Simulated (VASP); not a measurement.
# KRb2CrF6 (Fm-3m) in VASP: notebook

Aim: see how the results for KRb2CrF6 move with the level of theory and the settings. Levels: LDA, PBEsol. Tasks: single point.

Everything below comes from runs of VASP 6.6.1. Logs are shortened: lines on timing, memory, paths and dates and some standing lists are left out, and cuts for length are marked.

### 1 The cell of the first run

The structure is cubic, space group Fm-3m (No. 225). Conventional cell: a = 8.860 Å, b = 8.860 Å, c = 8.860 Å, α = 90.00°, β = 90.00°, γ = 90.00°. F (site symmetry 4mm) has 1 Cr at 1.95 Å and 1 K at 2.48 Å within 2.6 Å. Within 4.1 Å of Rb (site symmetry -43m) lie 12 F at 3.14 Å and 4 K at 3.84 Å and 4 Cr at 3.84 Å. Within 3.3 Å of K (site symmetry m-3m) lie 6 F at 2.48 Å. Cr (site symmetry m-3m) has 6 F at 1.95 Å within 2.6 Å.

### 2 Single point, LDA

INCAR

```
SYSTEM = KRb2CrF6
PREC     = Accurate       ! precision mode
ENCUT    = 520            ! plane-wave cutoff, eV
EDIFF    = 1E-6           ! SCF threshold, eV
ISMEAR   = -1             ! smearing method
SIGMA    = 0.1            ! smearing width, eV
LREAL    = .FALSE.        ! projectors in reciprocal space
LASPH    = .TRUE.         ! aspherical terms in the spheres
NELM     = 100            ! most SCF steps
ALGO     = Normal         ! electronic algorithm
ISIF     = 2              ! what is computed and relaxed
LWAVE    = .FALSE.        ! write WAVECAR
LCHARG   = .FALSE.        ! write CHGCAR
NBANDS   = 52             ! bands
```

KPOINTS

```
Automatic mesh
0
G
  4 4 4
  0 0 0
```

POSCAR

```
KRb2CrF6
1.0
    0.0000000000      4.4298468900      4.4298468900
    4.4298468900      0.0000000000      4.4298468900
    4.4298468900      4.4298468900      0.0000000000
F Rb K Cr
6 2 1 1
Direct
    0.7800000000      0.2200000000      0.2200000000
    0.2200000000      0.7800000000      0.2200000000
    0.2200000000      0.7800000000      0.7800000000
    0.7800000000      0.2200000000      0.7800000000
    0.2200000000      0.2200000000      0.7800000000
    0.7800000000      0.7800000000      0.2200000000
    0.2500000000      0.2500000000      0.2500000000
    0.7500000000      0.7500000000      0.7500000000
    0.5000000000      0.5000000000      0.5000000000
    0.0000000000      0.0000000000      0.0000000000
```

Potentials or basis: VASP PAW LDA potentials, release 64 (F, Rb_sv, K_sv, Cr_pv).

Started as:

```sh
cat potpaw_LDA.64/F/POTCAR potpaw_LDA.64/Rb_sv/POTCAR potpaw_LDA.64/K_sv/POTCAR potpaw_LDA.64/Cr_pv/POTCAR > POTCAR
mpirun -np 1 vasp_std > vasp.out
```

OUTCAR:

```text
SYSTEM = KRb2CrF6
   PREC = Accurate
   ENCUT = 520
   EDIFF = 1E-6
   ISMEAR = -1
   LREAL = .FALSE.
   LASPH = .TRUE.
   NELM = 100
   ISIF = 2

 ion  position               nearest neighbor table
   1  0.780  0.220  0.220-  10 1.95   9 2.48   7 3.14   8 3.14   8 3.14   7 3.14
   2  0.220  0.780  0.220-  10 1.95   9 2.48   7 3.14   8 3.14   8 3.14   7 3.14
   3  0.220  0.780  0.780-  10 1.95   9 2.48   8 3.14   8 3.14   7 3.14   7 3.14
   4  0.780  0.220  0.780-  10 1.95   9 2.48   8 3.14   8 3.14   7 3.14   7 3.14
   5  0.220  0.220  0.780-  10 1.95   9 2.48   7 3.14   8 3.14   8 3.14   7 3.14
   6  0.780  0.780  0.220-  10 1.95   9 2.48   8 3.14   8 3.14   7 3.14   7 3.14
   7  0.250  0.250  0.250-   1 3.14   4 3.14   6 3.14   2 3.14   3 3.14   6 3.14   3 3.14   4 3.14
                             5 3.14   1 3.14   2 3.14   5 3.14  10 3.84  10 3.84  10 3.84   9 3.84
   8  0.750  0.750  0.750-   3 3.14   4 3.14   6 3.14   1 3.14   2 3.14   6 3.14   1 3.14   4 3.14
                             5 3.14   2 3.14   3 3.14   5 3.14   9 3.84  10 3.84   9 3.84  10 3.84
   9  0.500  0.500  0.500-   1 2.48   2 2.48   3 2.48   4 2.48   5 2.48   6 2.48   7 3.84   7 3.84
                             7 3.84   7 3.84   8 3.84   8 3.84   8 3.84   8 3.84
  10  0.000  0.000  0.000-   1 1.95   2 1.95   3 1.95   4 1.95   5 1.95   6 1.95   8 3.84   8 3.84
                             8 3.84   7 3.84   8 3.84   7 3.84   7 3.84   7 3.84

  LATTYP: Found a face centered cubic cell.
 ALAT       =     8.8596937800

  Lattice vectors:

 A1 = (   0.0000000000,   4.4298468900,   4.4298468900)
 A2 = (   4.4298468900,   0.0000000000,   4.4298468900)
 A3 = (   4.4298468900,   4.4298468900,   0.0000000000)

Analysis of symmetry for initial positions (statically):
=====================================================================
 Subroutine PRICEL returns:
 Original cell was already a primitive cell.

 Routine SETGRP: Setting up the symmetry group for a
 face centered cubic supercell.

 Subroutine GETGRP returns: Found 48 space group operations
 (whereof 48 operations were pure point group operations)
 out of a pool of 48 trial point group operations.

The static configuration has the point symmetry O_h .

Analysis of symmetry for dynamics (positions and initial velocities):
=====================================================================
 Subroutine PRICEL returns:
 Original cell was already a primitive cell.

 Routine SETGRP: Setting up the symmetry group for a
 face centered cubic supercell.

 Subroutine GETGRP returns: Found 48 space group operations
 (whereof 48 operations were pure point group operations)
 out of a pool of 48 trial point group operations.

The dynamic configuration has the point symmetry O_h .

 Subroutine INISYM returns: Found 48 space group operations
 (whereof 48 operations are pure point group operations),
 and found     1 'primitive' translations

----------------------------------------------------------------------------------------

                                     Primitive cell

  volume of cell :     173.8586

  direct lattice vectors                    reciprocal lattice vectors
     0.000000000  4.429846890  4.429846890    -0.112870718  0.112870718  0.112870718
     4.429846890  0.000000000  4.429846890     0.112870718 -0.112870718  0.112870718
     4.429846890  4.429846890  0.000000000     0.112870718  0.112870718 -0.112870718

  length of vectors
     6.264749551  6.264749551  6.264749551     0.195497819  0.195497819  0.195497819

  position of ions in fractional coordinates (direct lattice)
     0.780000000  0.220000000  0.220000000
     0.220000000  0.780000000  0.220000000
     0.220000000  0.780000000  0.780000000
     0.780000000  0.220000000  0.780000000
     0.220000000  0.220000000  0.780000000
     0.780000000  0.780000000  0.220000000
     0.250000000  0.250000000  0.250000000
     0.750000000  0.750000000  0.750000000
     0.500000000  0.500000000  0.500000000
     0.000000000  0.000000000  0.000000000

  ion indices of the primitive-cell ions
   primitive index   ion index
                 1           1
                 2           2
                 3           3
                 4           4
                 5           5
                 6           6
                 7           7
                 8           8
                 9           9
                10          10

----------------------------------------------------------------------------------------

 KPOINTS: Automatic mesh

Automatic generation of k-mesh.
 Grid dimensions read from file:
 generate k-points for:    4    4    4

 Generating k-lattice:

  Cartesian coordinates                     Fractional coordinates (reciprocal lattice)
    -0.028217680  0.028217680  0.028217680     0.250000000  0.000000000  0.000000000
     0.028217680 -0.028217680  0.028217680     0.000000000  0.250000000  0.000000000
     0.028217680  0.028217680 -0.028217680     0.000000000  0.000000000  0.250000000

  Length of vectors
     0.048874455  0.048874455  0.048874455

  Shift w.r.t. Gamma in fractional coordinates (k-lattice)
     0.000000000  0.000000000  0.000000000

 Subroutine IBZKPT returns following result:
 ===========================================

 Found      8 irreducible k-points:

 Following reciprocal coordinates:
            Coordinates               Weight
  0.000000  0.000000  0.000000      1.000000
  0.250000  0.000000  0.000000      8.000000
  0.500000  0.000000  0.000000      4.000000
  0.250000  0.250000  0.000000      6.000000
  0.500000  0.250000  0.000000     24.000000
 -0.250000  0.250000  0.000000     12.000000
  0.500000  0.500000  0.000000      3.000000
 -0.250000  0.500000  0.250000      6.000000
   k-points           NKPTS =      8   k-points in BZ     NKDIM =      8   number of bands    NBANDS=     52
   number of dos      NEDOS =    301   number of ions     NIONS =     10
   total plane-waves  NPLWV = 110592
   dimension x,y,z NGX =    48 NGY =   48 NGZ =   48
   dimension x,y,z NGXF=    96 NGYF=   96 NGZF=   96
   ions per type =               6   2   1   1
   NGX,Y,Z   is equivalent  to a cutoff of  12.74, 12.74, 12.74 a.u.
   NGXF,Y,Z  is equivalent  to a cutoff of  25.48, 25.48, 25.48 a.u.
 SYSTEM =  KRb2CrF6
   PREC   = accura    normal or accurate (medium, high low for compatibility)
   ISTART =      0    job   : 0-new  1-cont  2-samecut
   ICHARG =      2    charge: 1-file 2-atom 10-const
   ISPIN  =      1    spin polarized calculation?
   LNONCOLLINEAR =      F non collinear calculations
   LSORBIT =      F    spin-orbit coupling
   LASPH  =      T    aspherical Exc in radial PAW
   ENCUT  =  520.0 eV  38.22 Ry    6.18 a.u.  11.65 11.65 11.65*2*pi/ulx,y,z
   NELM   =    100;   NELMIN=  2; NELMDL= -5     # of ELM steps
   EDIFF  = 0.1E-05   stopping-criterion for ELM
   LREAL  =      F    real-space projection
   EDIFFG = 0.1E-04   stopping-criterion for IOM
   NSW    =      0    number of steps for IOM
   IBRION =     -1    ionic relax: 0-MD 1-quasi-New 2-CG
   NFREE  =      0    steps in history (QN), initial steepest desc. (CG)
   ISIF   =      2    stress and relaxation
   ISYM   =      2    0-nonsym 1-usesym 2-fastsym
   POTIM  = 0.5000    time-step for ionic-motion
   TEBEG  =    0.0;   TEEND  =   0.0 temperature during run
   PSTRESS=    0.0 pullay stress
   NELECT =      81.0000    total number of electrons
   NUPDOWN=      -1.0000    fix difference up-down
   EMIN   =  10.00;   EMAX   =-10.00  energy-range for DOS
   EFERMI =   0.00;   METHOD = LEGACY
   ISMEAR =    -1;   SIGMA  =   0.10  broadening in eV -4-tet -1-fermi 0-gaus
   EFERMI_NEDOS =   21; number of points for ismear=-14 and -15
   IALGO  =     38    algorithm
   IMIX   =      4    mixing-type and parameters
     AMIX     =   0.40;   BMIX     =  1.00
     AMIX_MAG =   1.60;   BMIX_MAG =  1.00
  volume/ion in A,a.u.               =      17.39       117.33
  Fermi-wavevector in a.u.,A,eV,Ry     =   1.269125  2.398299 21.914614  1.610679
  Thomas-Fermi vector in A             =   2.402183
   LORBIT       =      0    0 simple, 1 ext, 2 COOP (PROOUT), +10 PAW based schemes
   GGA     = CA    functional components
   LHFCALC =     F    Hartree Fock is set to
   AEXX    =    0.0000 exact exchange contribution
   IVDW    =     0    specifies the selected vdW correction
   LEPSILON=     F    determine dielectric tensor
   LRPA    =     F    only Hartree local field effects (RPA)
 non-spin polarized calculation
  energy-cutoff  :      520.00
  volume of cell :      173.86
 maximum number of plane-waves:      4720
 NGX is ok and might be reduce to    48
   NGX = 23   NGY = 23   NGZ = 23

 number of electron      80.9999995 magnetization

 Free energy of the ion-electron system (eV)
  ---------------------------------------------------
  ext. energy  EPLUGINS =         0.00000000
  ---------------------------------------------------
  free energy    TOTEN  =       -54.30337278 eV

  energy without entropy =      -53.89291961  energy(sigma->0) =      -54.09814620

 E-fermi :   1.5580     XC(G=0):  -9.5085

 val. band max:        1.5528219908   @ k =  -0.2500   0.2500   0.0000
 cond. band min:       1.5616013122   @ k =  -0.2500   0.2500   0.0000
 fundamental gap:      0.0087793214
 Fermi energy:         1.5579665546

 k-point     1 :       0.0000    0.0000    0.0000
  band No.  band energies     occupation
      1     -42.1281      2.00000
      2     -42.1281      2.00000
      3     -42.1281      2.00000
      4     -27.5716      2.00000
      5     -25.3458      2.00000
      6     -25.3057      2.00000
[... 44 lines left out ...]
     51       7.0001      0.00000
     52       7.7892      0.00000
[... 383 lines left out ...]
     51       7.4298      0.00000
     52       7.7925      0.00000

------------------------ aborting loop because EDIFF is reached ----------------------------------------

  FORCE on cell =-STRESS in cart. coord.  units (eV):
  Direction    XX          YY          ZZ          XY          YZ          ZX
  --------------------------------------------------------------------------------------
  -------------------------------------------------------------------------------------
  Total       -6.6072614     -6.6072614     -6.6072614     -0.0000000      0.0000000      0.0000000
  in kB      -60.8885915    -60.8885915    -60.8885915     -0.0000000      0.0000000      0.0000000
  external PRESSURE =     -60.8885915 kB  Pullay stress =       0.0000000 kB

 VOLUME and BASIS-vectors are now :
 -----------------------------------------------------------------------------
  energy-cutoff  :      520.00
  volume of cell :      173.86
      direct lattice vectors                 reciprocal lattice vectors
     0.000000000  4.429846890  4.429846890    -0.112870718  0.112870718  0.112870718
     4.429846890  0.000000000  4.429846890     0.112870718 -0.112870718  0.112870718
     4.429846890  4.429846890  0.000000000     0.112870718  0.112870718 -0.112870718

 POSITION                                       TOTAL-FORCE (eV/Angst)
 -----------------------------------------------------------------------------------
      1.94913      4.42985      4.42985        -0.911749     -0.000000      0.000000
      4.42985      1.94913      4.42985        -0.000000     -0.911749      0.000000
      6.91056      4.42985      4.42985         0.911749     -0.000000      0.000000
      4.42985      6.91056      4.42985        -0.000000      0.911749      0.000000
      4.42985      4.42985      1.94913        -0.000000     -0.000000     -0.911749
      4.42985      4.42985      6.91056        -0.000000     -0.000000      0.911749
      2.21492      2.21492      2.21492         0.000000      0.000000      0.000000
      6.64477      6.64477      6.64477         0.000000      0.000000      0.000000
      4.42985      4.42985      4.42985        -0.000000     -0.000000      0.000000
      0.00000      0.00000      0.00000        -0.000000     -0.000000     -0.000000
 -----------------------------------------------------------------------------------
    total drift:                                0.000000      0.000000     -0.000000

  FREE ENERGIE OF THE ION-ELECTRON SYSTEM (eV)
  ---------------------------------------------------
  free  energy   TOTEN  =       -54.3033727821 eV

  energy  without entropy=      -53.8929196123  energy(sigma->0) =      -54.09814620
```

It took 2 min on 1 thread of Oxide Virtual Turin-like, shared host; peak memory 0.26 GiB.

What came out:

```yaml
Free_energy: -54.3034 eV
Pressure: -6.1 GPa
Largest_force: 0.912 eV/Å
```

Forces on the atoms (eV/Å):
```
F   -0.912  0.000  0.000
F    0.000 -0.912  0.000
F    0.912  0.000  0.000
F    0.000  0.912  0.000
F    0.000  0.000 -0.912
F    0.000  0.000  0.912
Rb   0.000  0.000  0.000
Rb   0.000  0.000  0.000
K    0.000  0.000  0.000
Cr   0.000  0.000  0.000
```

Caveat: an odd number of electrons without spin polarisation forces a metal; a magnetic or distorted state may lie lower; the run has no spin polarisation; semilocal functionals often make such compounds metallic where correlation or magnetic order opens a gap, which also shifts bond lengths.

### 3 Single point, LDA

INCAR

```
SYSTEM = KRb2CrF6
PREC = Accurate
ENCUT = 520
EDIFF = 1E-7
ISMEAR = -1
SIGMA = 0.01
LREAL = .False.
LASPH = .True.
NELM = 60
ALGO = Normal
ISIF = 2
LWAVE = .False.
LCHARG = .True.
LELF = .True.
LVHAR = .True.
NBANDS = 52
```

KPOINTS

```
Automatic mesh
0
Gamma
  4 4 4
  0 0 0
```

POSCAR is that of step 2.

Potentials or basis: VASP PAW LDA potentials, release 64 (F, Rb_sv, K_sv, Cr_pv).

Started as:

```sh
cat potpaw_LDA.64/F/POTCAR potpaw_LDA.64/Rb_sv/POTCAR potpaw_LDA.64/K_sv/POTCAR potpaw_LDA.64/Cr_pv/POTCAR > POTCAR
mpirun -np 1 vasp_std > vasp.out
```

OUTCAR:

```text
SYSTEM = KRb2CrF6
   PREC = Accurate
   ENCUT = 520
   EDIFF = 1E-7
   ISMEAR = -1
   LREAL = .False.
   LASPH = .True.
   NELM = 60
   ISIF = 2

 ion  position               nearest neighbor table
   1  0.780  0.220  0.220-  10 1.95   9 2.48   7 3.14   8 3.14   8 3.14   7 3.14
   2  0.220  0.780  0.220-  10 1.95   9 2.48   7 3.14   8 3.14   8 3.14   7 3.14
   3  0.220  0.780  0.780-  10 1.95   9 2.48   8 3.14   8 3.14   7 3.14   7 3.14
   4  0.780  0.220  0.780-  10 1.95   9 2.48   8 3.14   8 3.14   7 3.14   7 3.14
   5  0.220  0.220  0.780-  10 1.95   9 2.48   7 3.14   8 3.14   8 3.14   7 3.14
   6  0.780  0.780  0.220-  10 1.95   9 2.48   8 3.14   8 3.14   7 3.14   7 3.14
   7  0.250  0.250  0.250-   1 3.14   4 3.14   6 3.14   2 3.14   3 3.14   6 3.14   3 3.14   4 3.14
[... 649 lines left out ...]
  energy-cutoff  :      520.00
  volume of cell :      173.86
      direct lattice vectors                 reciprocal lattice vectors
     0.000000000  4.429846890  4.429846890    -0.112870718  0.112870718  0.112870718
     4.429846890  0.000000000  4.429846890     0.112870718 -0.112870718  0.112870718
     4.429846890  4.429846890  0.000000000     0.112870718  0.112870718 -0.112870718

 POSITION                                       TOTAL-FORCE (eV/Angst)
 -----------------------------------------------------------------------------------
      1.94913      4.42985      4.42985        -0.928208      0.000000      0.000000
      4.42985      1.94913      4.42985         0.000000     -0.928208      0.000000
      6.91056      4.42985      4.42985         0.928208      0.000000      0.000000
      4.42985      6.91056      4.42985         0.000000      0.928208      0.000000
      4.42985      4.42985      1.94913         0.000000      0.000000     -0.928208
      4.42985      4.42985      6.91056         0.000000      0.000000      0.928208
      2.21492      2.21492      2.21492         0.000000      0.000000      0.000000
      6.64477      6.64477      6.64477        -0.000000      0.000000      0.000000
      4.42985      4.42985      4.42985         0.000000      0.000000      0.000000
      0.00000      0.00000      0.00000         0.000000      0.000000      0.000000
 -----------------------------------------------------------------------------------
    total drift:                                0.000000      0.000000     -0.000000

  FREE ENERGIE OF THE ION-ELECTRON SYSTEM (eV)
  ---------------------------------------------------
  free  energy   TOTEN  =       -53.9606828340 eV

  energy  without entropy=      -53.9381641109  energy(sigma->0) =      -53.94942347
```

It took 96 s on 1 thread of Oxide Virtual Turin-like, shared host; peak memory 0.26 GiB.

What came out:

| Property | Result |
| --- | --- |
| Free energy | -53.9607 eV |
| Pressure | -6.2 GPa |
| Largest force | 0.928 eV/Å |

Forces on the atoms (eV/Å):
```
F   -0.928  0.000  0.000
F    0.000 -0.928  0.000
F    0.928  0.000  0.000
F    0.000  0.928  0.000
F    0.000  0.000 -0.928
F    0.000  0.000  0.928
Rb   0.000  0.000  0.000
Rb   0.000  0.000  0.000
K    0.000  0.000  0.000
Cr   0.000  0.000  0.000
```

Caveat: an odd number of electrons without spin polarisation forces a metal; a magnetic or distorted state may lie lower; the run has no spin polarisation; semilocal functionals often make such compounds metallic where correlation or magnetic order opens a gap, which also shifts bond lengths.

### 4 Single point, PBEsol

INCAR

```
ALGO = Normal
EDIFF = 1E-6
ENCUT = 520
GGA = PS
ISIF = 2
ISMEAR = -1
LASPH = T
LCHARG = F
LREAL = F
LWAVE = F
NBANDS = 52
NELM = 60
PREC = Accurate
SIGMA = 0.1
```

KPOINTS

```
k-points
0
Gamma
  4 4 4
```

POSCAR is that of step 3.

Potentials or basis: VASP PAW PBE potentials, release 64 (F, Rb_sv, K_sv, Cr_pv).

Started as:

```sh
cat potpaw_PBE.64/F/POTCAR potpaw_PBE.64/Rb_sv/POTCAR potpaw_PBE.64/K_sv/POTCAR potpaw_PBE.64/Cr_pv/POTCAR > POTCAR
mpirun -np 1 vasp_std > vasp.out
```

It took 95 s on 1 thread of Oxide Virtual Turin-like, shared host; peak memory 0.32 GiB.

The run converged. Its results:

- Free energy: -51.3209 eV
- Pressure: -2.7 GPa
- Largest force: 0.737 eV/Å

Forces in eV/Å, atoms in the order of the input:
```
F   -0.737  0.000  0.000
F    0.000 -0.737  0.000
F    0.737  0.000  0.000
F    0.000  0.737  0.000
F    0.000  0.000 -0.737
F    0.000  0.000  0.737
Rb   0.000  0.000  0.000
Rb   0.000  0.000  0.000
K    0.000  0.000  0.000
Cr   0.000  0.000  0.000
```

Levels at points of the mesh, in eV from the Fermi level:
| k point | band 36 | band 37 | band 38 | band 39 | band 40 | band 41 | band 42 | band 43 | band 44 | band 45 |
| --- | --- | --- | --- | --- | --- | --- | --- | --- | --- | --- |
| (0.00, 0.00, 0.00) | -4.69 | -4.38 | -4.38 | -4.38 | -0.04 | -0.04 | -0.04 | 1.74 | 1.74 | 2.31 |
| (0.50, 0.00, 0.00) | -4.80 | -4.50 | -4.50 | -4.47 | -0.01 | 0.01 | 0.01 | 1.85 | 1.85 | 4.33 |
| (0.50, 0.50, 0.00) | -4.76 | -4.65 | -4.65 | -4.39 | -0.06 | 0.05 | 0.05 | 1.63 | 1.76 | 4.33 |

Caveat: the PAW data sets were made with another functional, which shifts forces and pressure a little; an odd number of electrons without spin polarisation forces a metal; a magnetic or distorted state may lie lower; the run has no spin polarisation; semilocal functionals often make such compounds metallic where correlation or magnetic order opens a gap, which also shifts bond lengths.

(Continued in part 2 of 2.)
